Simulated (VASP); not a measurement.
# TePb (Fm-3m) in VASP: further runs

Runs on TePb. Level: PBE. Tasks: single point, relaxation of cell and atoms.

Everything below comes from runs of VASP 6.6.1. Logs are shortened: lines on timing, memory, paths and dates and some standing lists are left out, and cuts for length are marked.

### 1 The cell of the first run

It takes space group Fm-3m (No. 225, cubic). The conventional cell has a = 6.565 Å, b = 6.565 Å, c = 6.565 Å, α = 90.00°, β = 90.00°, γ = 90.00°. Within 4.3 Å of Te (site symmetry m-3m) lie 6 Pb at 3.28 Å. Within 4.3 Å of Pb (site symmetry m-3m) lie 6 Te at 3.28 Å.

### 2 Single point, PBE, non-collinear spin, zero start, spin-orbit coupling

Contents of INCAR:

```
SYSTEM = TePb
PREC = Accurate
ENCUT = 520
EDIFF = 1E-6
ISMEAR = 0
SIGMA = 0.01
LREAL = .False.
LASPH = .True.
NELM = 150
ALGO = Normal
ISIF = 2
LWAVE = .False.
LCHARG = .False.
MAGMOM = 0 0 0 0 0 0
LORBIT = 11
LSORBIT = .True.
GGA_COMPAT = .False.
LORBMOM = .True.
GGA = PE
NBANDS = 32
```

Contents of KPOINTS:

```
Automatic mesh
0
Gamma
  8 8 8
  0 0 0
```

Contents of POSCAR:

```
TePb
1.0
    0.0000000000      3.2824274278      3.2824274278
    3.2824274278      0.0000000000      3.2824274278
    3.2824274278      3.2824274278      0.0000000000
Te Pb
1 1
Direct
    0.5000000000      0.5000000000      0.5000000000
    0.0000000000      0.0000000000      0.0000000000
```

Potentials or basis: VASP PAW PBE potentials, release 64 (Te, Pb_d).

The run is started by

```sh
$ cat potpaw_PBE.64/Te/POTCAR potpaw_PBE.64/Pb_d/POTCAR > POTCAR
$ mpirun -np 1 vasp_ncl > vasp.out
```

OUTCAR:

```text
SYSTEM = TePb
   PREC = Accurate
   ENCUT = 520
   EDIFF = 1E-6
   ISMEAR = 0
   LREAL = .False.
   LASPH = .True.
   NELM = 150
   ISIF = 2
   LORBIT = 11
   LSORBIT = .True.
   GGA = PE

 ion  position               nearest neighbor table
   1  0.500  0.500  0.500-   2 3.28   2 3.28   2 3.28   2 3.28   2 3.28   2 3.28
   2  0.000  0.000  0.000-   1 3.28   1 3.28   1 3.28   1 3.28   1 3.28   1 3.28

  LATTYP: Found a face centered cubic cell.
 ALAT       =     6.5648548556

  Lattice vectors:

 A1 = (   0.0000000000,   3.2824274278,   3.2824274278)
 A2 = (   3.2824274278,   0.0000000000,   3.2824274278)
 A3 = (   3.2824274278,   3.2824274278,   0.0000000000)

Analysis of symmetry for initial positions (statically):
=====================================================================
 Subroutine PRICEL returns:
 Original cell was already a primitive cell.

 Routine SETGRP: Setting up the symmetry group for a
 face centered cubic supercell.

 Subroutine GETGRP returns: Found 48 space group operations
 (whereof 48 operations were pure point group operations)
 out of a pool of 48 trial point group operations.

The static configuration has the point symmetry O_h .

Analysis of symmetry for dynamics (positions and initial velocities):
=====================================================================
 Subroutine PRICEL returns:
 Original cell was already a primitive cell.

 Routine SETGRP: Setting up the symmetry group for a
 face centered cubic supercell.

 Subroutine GETGRP returns: Found 48 space group operations
 (whereof 48 operations were pure point group operations)
 out of a pool of 48 trial point group operations.

The dynamic configuration has the point symmetry O_h .

Analysis of structural, dynamic, and magnetic symmetry:
=====================================================================
 Subroutine PRICEL returns:
 Original cell was already a primitive cell.

 Routine SETGRP: Setting up the symmetry group for a
 face centered cubic supercell.

 Subroutine GETGRP returns: Found 48 space group operations
 (whereof 48 operations were pure point group operations)
 out of a pool of 48 trial point group operations.

The overall configuration has the point symmetry O_h .

 Subroutine INISYM returns: Found 48 space group operations
 (whereof 48 operations are pure point group operations),
 and found     1 'primitive' translations

----------------------------------------------------------------------------------------

                                     Primitive cell

  volume of cell :      70.7319

  direct lattice vectors                    reciprocal lattice vectors
     0.000000000  3.282427428  3.282427428    -0.152326292  0.152326292  0.152326292
     3.282427428  0.000000000  3.282427428     0.152326292 -0.152326292  0.152326292
     3.282427428  3.282427428  0.000000000     0.152326292  0.152326292 -0.152326292

  length of vectors
     4.642053386  4.642053386  4.642053386     0.263836878  0.263836878  0.263836878

  position of ions in fractional coordinates (direct lattice)
     0.500000000  0.500000000  0.500000000
     0.000000000  0.000000000  0.000000000

  ion indices of the primitive-cell ions
   primitive index   ion index
                 1           1
                 2           2

----------------------------------------------------------------------------------------

 KPOINTS: Automatic mesh

Automatic generation of k-mesh.
 Grid dimensions read from file:
 generate k-points for:    8    8    8

 Generating k-lattice:

  Cartesian coordinates                     Fractional coordinates (reciprocal lattice)
    -0.019040787  0.019040787  0.019040787     0.125000000  0.000000000  0.000000000
     0.019040787 -0.019040787  0.019040787     0.000000000  0.125000000  0.000000000
     0.019040787  0.019040787 -0.019040787     0.000000000  0.000000000  0.125000000

  Length of vectors
     0.032979610  0.032979610  0.032979610

  Shift w.r.t. Gamma in fractional coordinates (k-lattice)
     0.000000000  0.000000000  0.000000000

 Subroutine IBZKPT returns following result:
 ===========================================

 Found     29 irreducible k-points:

 Following reciprocal coordinates:
            Coordinates               Weight
  0.000000  0.000000  0.000000      1.000000
  0.125000  0.000000  0.000000      8.000000
  0.250000  0.000000  0.000000      8.000000
  0.375000  0.000000  0.000000      8.000000
  0.500000  0.000000  0.000000      4.000000
  0.125000  0.125000  0.000000      6.000000
[... 16 lines left out ...]
  0.500000  0.250000  0.125000     48.000000
 -0.375000  0.250000  0.125000     24.000000
 [... further k-points ...]
   k-points           NKPTS =     29   k-points in BZ     NKDIM =     29   number of bands    NBANDS=     32
   number of dos      NEDOS =    301   number of ions     NIONS =      2
[... 26 lines left out ...]
   PSTRESS=    0.0 pullay stress
   NELECT =      20.0000    total number of electrons
   NUPDOWN=      -1.0000    fix difference up-down
   EMIN   =  10.00;   EMAX   =-10.00  energy-range for DOS
   EFERMI =   0.00;   METHOD = LEGACY
   ISMEAR =     0;   SIGMA  =   0.01  broadening in eV -4-tet -1-fermi 0-gaus
   EFERMI_NEDOS =   21; number of points for ismear=-14 and -15
   IALGO  =     38    algorithm
   IMIX   =      4    mixing-type and parameters
     AMIX     =   0.40;   BMIX     =  1.00
     AMIX_MAG =   1.60;   BMIX_MAG =  1.00
  volume/ion in A,a.u.               =      35.37       238.66
  Fermi-wavevector in a.u.,A,eV,Ry     =   1.074516  2.030541 15.709088  1.154585
  Thomas-Fermi vector in A             =   2.210347
   LORBIT       =     11    0 simple, 1 ext, 2 COOP (PROOUT), +10 PAW based schemes
   GGA     = PE    functional components
   LHFCALC =     F    Hartree Fock is set to
   AEXX    =    0.0000 exact exchange contribution
   IVDW    =     0    specifies the selected vdW correction
   LEPSILON=     F    determine dielectric tensor
   LRPA    =     F    only Hartree local field effects (RPA)
 Gauss-broadening in eV      SIGMA  =   0.01
  energy-cutoff  :      520.00
  volume of cell :       70.73
 maximum number of plane-waves:      3848
   NGX = 17   NGY = 17   NGZ = 17

 number of electron      19.9999999 magnetization       0.0000000      0.0000000      0.0000000

 number of electron      19.9999999 magnetization      -0.0000000      0.0000000      0.0000000

 number of electron      19.9999999 magnetization       0.0000000     -0.0000000     -0.0000000

 Free energy of the ion-electron system (eV)
  ---------------------------------------------------
  ext. energy  EPLUGINS =         0.00000000
  ---------------------------------------------------
  free energy    TOTEN  =        -8.05266513 eV

  energy without entropy =       -8.05266513  energy(sigma->0) =       -8.05266513

 E-fermi :   5.1675     XC(G=0):  -9.0810

 val. band max:        5.0938032534   @ k =   0.5000   0.0000   0.0000
 cond. band min:       5.2205580772   @ k =   0.5000   0.0000   0.0000
 fundamental gap:      0.1267548238
 Fermi energy:         5.1674936806

 k-point     1 :       0.0000    0.0000    0.0000
  band No.  band energies     occupation
      1     -13.0513      1.00000
      2     -13.0513      1.00000
      3     -13.0513      1.00000
      4     -13.0513      1.00000
      5     -10.4951      1.00000
      6     -10.4951      1.00000
[... 829 lines left out ...]
     31      14.7948      0.00000
     32      14.7949      0.00000

 [... further k-points ...]

------------------------ aborting loop because EDIFF is reached ----------------------------------------

  FORCE on cell =-STRESS in cart. coord.  units (eV):
  Direction    XX          YY          ZZ          XY          YZ          ZX
  --------------------------------------------------------------------------------------
  -------------------------------------------------------------------------------------
  Total        0.0128406      0.0128406      0.0128406     -0.0000000      0.0000000      0.0000000
  in kB        0.2908571      0.2908571      0.2908571     -0.0000000      0.0000000      0.0000000
  external PRESSURE =       0.2908571 kB  Pullay stress =       0.0000000 kB

 VOLUME and BASIS-vectors are now :
 -----------------------------------------------------------------------------
  energy-cutoff  :      520.00
  volume of cell :       70.73
      direct lattice vectors                 reciprocal lattice vectors
     0.000000000  3.282427428  3.282427428    -0.152326292  0.152326292  0.152326292
     3.282427428  0.000000000  3.282427428     0.152326292 -0.152326292  0.152326292
     3.282427428  3.282427428  0.000000000     0.152326292  0.152326292 -0.152326292

 POSITION                                       TOTAL-FORCE (eV/Angst)
 -----------------------------------------------------------------------------------
      3.28243      3.28243      3.28243        -0.000000      0.000000     -0.000000
      0.00000      0.00000      0.00000         0.000000     -0.000000      0.000000
 -----------------------------------------------------------------------------------
    total drift:                               -0.000000      0.000000      0.000000

  FREE ENERGIE OF THE ION-ELECTRON SYSTEM (eV)
  ---------------------------------------------------
  free  energy   TOTEN  =        -8.0526651307 eV

  energy  without entropy=       -8.0526651307  energy(sigma->0) =       -8.05266513

 orbital moment (x)

 # of ion     p       d       tot
 ----------------------------------------
  1        -0.000   0.000  -0.000
  2        -0.000  -0.000  -0.000
 ----------------------------------------
           -0.000  -0.000  -0.000

 orbital moment (y)

 # of ion     p       d       tot
 ----------------------------------------
  1         0.000  -0.000   0.000
  2         0.000   0.000   0.000
 ----------------------------------------
            0.000   0.000   0.000

 orbital moment (z)

 # of ion     p       d       tot
 ----------------------------------------
  1         0.000   0.000   0.000
  2         0.000   0.000   0.000
 ----------------------------------------
            0.000   0.000   0.000

 Spin-Orbit-Coupling matrix elements

 Ion:    1  E_soc:     -0.2167654
 l=   1
     0.0000000    -0.0361607    -0.0361607
    -0.0361607     0.0000000    -0.0361607
    -0.0361607    -0.0361607     0.0000000
 l=   2
     0.0000000    -0.0000083     0.0000000    -0.0000083     0.0000414
    -0.0000083     0.0000000     0.0000310    -0.0000083     0.0000103
     0.0000000     0.0000310     0.0000000     0.0000310     0.0000000
    -0.0000083    -0.0000083     0.0000310     0.0000000     0.0000103
     0.0000414     0.0000103     0.0000000     0.0000103     0.0000000
 l=   3
     0.0000000     0.0000000     0.0000000     0.0000000     0.0000000     0.0000000     0.0000000
     0.0000000     0.0000000     0.0000000     0.0000000     0.0000000     0.0000000     0.0000000
     0.0000000     0.0000000     0.0000000     0.0000000     0.0000000     0.0000000     0.0000000
     0.0000000     0.0000000     0.0000000     0.0000000     0.0000000     0.0000000     0.0000000
     0.0000000     0.0000000     0.0000000     0.0000000     0.0000000     0.0000000     0.0000000
     0.0000000     0.0000000     0.0000000     0.0000000     0.0000000     0.0000000     0.0000000
     0.0000000     0.0000000     0.0000000     0.0000000     0.0000000     0.0000000     0.0000000

 Ion:    2  E_soc:     -0.8910503
 l=   1
     0.0000000    -0.0813020    -0.0813020
    -0.0813020     0.0000000    -0.0813020
    -0.0813020    -0.0813020     0.0000000
 l=   2
     0.0000000    -0.0134348     0.0000000    -0.0134348    -0.0537716
    -0.0134348     0.0000000    -0.0403287    -0.0134348    -0.0134429
     0.0000000    -0.0403287     0.0000000    -0.0403287     0.0000000
    -0.0134348    -0.0134348    -0.0403287     0.0000000    -0.0134429
    -0.0537716    -0.0134429     0.0000000    -0.0134429     0.0000000
 l=   3
     0.0000000     0.0000000     0.0000000     0.0000000     0.0000000     0.0000000     0.0000000
     0.0000000     0.0000000     0.0000000     0.0000000     0.0000000     0.0000000     0.0000000
     0.0000000     0.0000000     0.0000000     0.0000000     0.0000000     0.0000000     0.0000000
     0.0000000     0.0000000     0.0000000     0.0000000     0.0000000     0.0000000     0.0000000
     0.0000000     0.0000000     0.0000000     0.0000000     0.0000000     0.0000000     0.0000000
     0.0000000     0.0000000     0.0000000     0.0000000     0.0000000     0.0000000     0.0000000
     0.0000000     0.0000000     0.0000000     0.0000000     0.0000000     0.0000000     0.0000000

 total charge

# of ion       s       p       d       tot
------------------------------------------
    1        1.377   1.979   0.016   3.371
    2        1.453   0.579   9.831  11.863
--------------------------------------------------
tot          2.830   2.557   9.847  15.234

 magnetization (x)

# of ion       s       p       d       tot
------------------------------------------
    1       -0.000  -0.000   0.000  -0.000
    2       -0.000   0.000  -0.000  -0.000
--------------------------------------------------
tot         -0.000   0.000  -0.000  -0.000

 magnetization (y)

# of ion       s       p       d       tot
------------------------------------------
    1        0.000  -0.000   0.000   0.000
    2        0.000  -0.000   0.000   0.000
--------------------------------------------------
tot          0.000  -0.000   0.000   0.000

 magnetization (z)

# of ion       s       p       d       tot
------------------------------------------
    1       -0.000   0.000   0.000  -0.000
    2       -0.000  -0.000  -0.000  -0.000
--------------------------------------------------
tot         -0.000  -0.000  -0.000  -0.000
```

It took 73 s on 1 thread of Intel Xeon 6975P-C (Granite Rapids), shared host; peak memory 0.43 GiB.

Results:

```
Free energy                                           : -8.0527 eV
Pressure                                              : 0.0 GPa
Net moment                                            : 0.00 μB per cell
Valence electrons inside the program's atomic spheres : Te 3.37; Pb 11.86
```

Moments on the atoms (μB; x, y, z):
```
Te  0.00 0.00 0.00
Pb  0.00 0.00 0.00
```

### 3 Relaxation of cell and atoms, PBE, non-collinear spin, zero start, spin-orbit coupling

This run uses another cell than the first one, of 35.48 Å³/atom.

Contents of INCAR:

```
PREC     = Accurate       # precision mode
ENCUT    = 600            # plane-wave cutoff, eV
EDIFF    = 1E-6           # SCF threshold, eV
ISMEAR   = 0              # smearing method
SIGMA    = 0.01           # smearing width, eV
LREAL    = F              # projectors in reciprocal space
LASPH    = T              # aspherical terms in the spheres
NELM     = 150            # most SCF steps
ALGO     = Normal         # electronic algorithm
ISIF     = 3              # what is computed and relaxed
LWAVE    = F              # write WAVECAR
LCHARG   = F              # write CHGCAR
MAGMOM   = 0 0 0 0 0 0    # initial moments
LORBIT   = 11             # projections on sites
LSORBIT  = T              # spin-orbit coupling
GGA_COMPAT= F            
LORBMOM  = T            
GGA      = PE             # functional
IBRION   = 2              # ionic algorithm
NSW      = 80             # ionic steps
EDIFFG   = -0.001         # ionic threshold
```

Contents of KPOINTS:

```
regular mesh
0
Gamma
  8 8 8
```

Contents of POSCAR:

```
TePb
1.0
    0.0000000000      3.2860508104      3.2860508104
    3.2860508104      0.0000000000      3.2860508104
    3.2860508104      3.2860508104      0.0000000000
Te Pb
1 1
Direct
    0.5000000000      0.5000000000      0.5000000000
    0.0000000000      0.0000000000      0.0000000000
```

Potentials or basis: VASP PAW PBE potentials, release 64 (Te, Pb_d).

The run is started by

```sh
$ cat potpaw_PBE.64/Te/POTCAR potpaw_PBE.64/Pb_d/POTCAR > POTCAR
$ mpirun -np 1 vasp_ncl > vasp.out
```

Run time: 12 min. Hardware: 1 thread of Intel Xeon 6975P-C (Granite Rapids), shared host; peak memory 0.54 GiB.

The run converged. Its results:

```
Free energy                                           : -8.0527 eV
Relaxed volume                                        : 35.42 Å³/atom
Relaxed cell                                          : a = 4.644 Å, b = 4.644 Å, c = 4.644 Å, α = 60.00°, β = 60.00°, γ = 60.00°
Space group after relaxing (to 0.1 Å)                 : Fm-3m (No. 225)
Energy gained by relaxing                             : 0.0 meV/atom
Ionic steps                                           : 18
Pressure after relaxing                               : 0.0 GPa
Net moment                                            : 0.00 μB per cell
Valence electrons inside the program's atomic spheres : Te 3.37; Pb 11.86
```

Final structure:
```
Te Pb
1.0
     0.00000    3.28414    3.28414
     3.28414    0.00000    3.28414
     3.28414    3.28414    0.00000
Te Pb
1 1
Direct
  0.50000 0.50000 0.50000
  0.00000 0.00000 0.00000
```

Moments on the atoms (μB; x, y, z):
```
Te  0.00 0.00 0.00
Pb  0.00 0.00 0.00
```
